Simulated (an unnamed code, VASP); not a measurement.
Li2Pt in VASP and in the unnamed code

The input INCAR:

```
SYSTEM = Li2Pt
PREC = Accurate ; ENCUT = 520
EDIFF = 1E-8 ; ISMEAR = -1
SIGMA = 0.03 ; LREAL = .False.
LASPH = .True. ; NELM = 80
ALGO = Normal ; ISIF = 2
LWAVE = .False. ; LCHARG = .False.
GGA = CA ; LEFG = .True.
NBANDS = 15
```

KPOINTS

```
regular mesh
0
Gamma
  9 9 12
  0 0 0
```

Contents of POSCAR:

```
Li2Pt
1.0
    4.2410842377      0.0000000000      0.0000000000
   -2.1205421188      3.6728866895      0.0000000000
    0.0000000000      0.0000000000      2.6960171736
Li Pt
2 1
Direct
    0.3333333333      0.6666666667      0.5000000000
    0.6666666667      0.3333333333      0.5000000000
    0.0000000000      0.0000000000      0.0000000000
```

Input for the unnamed code:

```yaml
crystal:
  lattice:
    - [4.2410842377, 0.0, 0.0]
    - [-2.1205421188, 3.6728866895, 0.0]
    - [0.0, 0.0, 2.6960171736]
  atoms:
    - { symbol: Li, position: [0.3333333333, 0.6666666667, 0.5] }
    - { symbol: Li, position: [0.6666666667, 0.3333333333, 0.5] }
    - { symbol: Pt, position: [0.0, 0.0, 0.0] }
kpoints:
  mp_grid: { grid: [9, 9, 12] }
scf:
  occupations: { method: fermi_dirac, width: 0.03 }
hamiltonian:
  xc: lda
  pseudopotentials: { kind: all_electron, datasets: crystal }
output:
  forces: true
  stress: true
  eigenvalues: true
  efg: { contact_densities: true }
```

Change from the starting cell: volume scaled by 1.04, crystal datasets.

Alike in both runs: task electric field gradients; functional LDA; k mesh 9 × 9 × 12; occupations fermi-dirac, width 0.03 eV; no spin polarisation.

|  | VASP | unnamed code |
| --- | --- | --- |
| version | VASP 6.6.1 | unnamed code |
| potentials or method | VASP PAW LDA potentials, release 64 (Li_sv, Pt) | all-electron PAW with datasets made for the crystal, scalar-relativistic |
| plane-wave cutoff (eV) | 520 | see its input |

The unnamed code gave:

| Quantity | Value |
| --- | --- |
| Vzz of the field gradient on the site that differs most (V/Å²) | -219.2 |

Problem. Which values does VASP return?

Solution. Vzz of the field gradient on the site that differs most (V/Å²): -283.9.

The unnamed code ran all-electron here, so the differences hold the error of VASP's frozen core and of both bases. The unnamed code warned: «gradients_without_spin_orbit».

 The runs have no spin-orbit coupling, so splittings on Pt are missing.

Run times:

|  | VASP | unnamed code |
| --- | --- | --- |
| wall time | not given | 12 s |
| run on | 1 core | 1 thread |
| processor | Intel Xeon 6975P-C (Granite Rapids) | Arm Neoverse V1 |
| launch command | `mpirun -np 1 vasp_std > vasp.out` | `dft run input.yaml --threads 1 --pin off --max-ram 4096MiB --backend cpu --events-out ev --progress --plain --runs-dir out` |

Each time is that of a single run on a host shared with other jobs, which can slow it. A run may also have computed things that aren't shown. The unnamed code was a development build. These times show the scale of the cost.
